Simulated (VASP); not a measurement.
LiIn:

```
CELL_PARAMETERS angstrom
0.00000 3.40750 3.40750
3.40750 0.00000 3.40750
3.40750 3.40750 0.00000
ATOMIC_POSITIONS crystal
Li 0.00000 0.00000 0.00000
Li 0.25000 0.25000 0.25000
In 0.50000 0.50000 0.50000
In 0.75000 0.75000 0.75000
```

The cell comes from a database or a generator and needn't be the stable form of this composition.

```yaml
Program: VASP 6.6.1
Task: relaxation of cell and atoms
Functional: PBE
Potentials_or_basis: VASP PAW PBE potentials, release 64 (Li_sv, In_d)
Cutoff: 600 eV
k_mesh: 12 × 12 × 12
Occupations: gaussian, width 0.1 eV
Spin: no spin polarisation
```

At the start: pressure 1.2 GPa; volume 19.78 Å³/atom.

How do energy, volume and symmetry change on relaxing?

Over 3 steps the energy falls by 2.7 meV/atom and the volume is 20.47 Å³/atom (+3.5 %); space group Fd-3m (No. 227, to 0.05 Å).

Step by step:
```csv
step,energy change (eV),largest force (eV/Å),pressure (GPa),volume (Å³)
1,0.0000,0.0000,1.25,79.13
2,-0.0094,0.0000,0.44,80.90
3,-0.0108,0.0000,0.02,81.90
```

Final structure:
```yaml
crystal:
  lattice:
    - [0.00000, 3.44677, 3.44677]
    - [3.44677, 0.00000, 3.44677]
    - [3.44677, 3.44677, 0.00000]
  atoms:
    - { symbol: Li, position: [0.00000, 0.00000, 0.00000] }
    - { symbol: Li, position: [0.25000, 0.25000, 0.25000] }
    - { symbol: In, position: [0.50000, 0.50000, 0.50000] }
    - { symbol: In, position: [0.75000, 0.75000, 0.75000] }
```

Caveat: the cutoff is under 1.25 times the usual one of these potentials, so pressure, stress and relaxed cells hold a basis-set (Pulay) error.

Run time: the PBE cell relaxation behind this (4 atoms in its input) took 13 min (wall time) on one MPI rank of Intel Xeon Platinum 8375C (Ice Lake). Command: `mpirun -np 1 vasp_std > vasp.out`. The host was shared with other jobs.
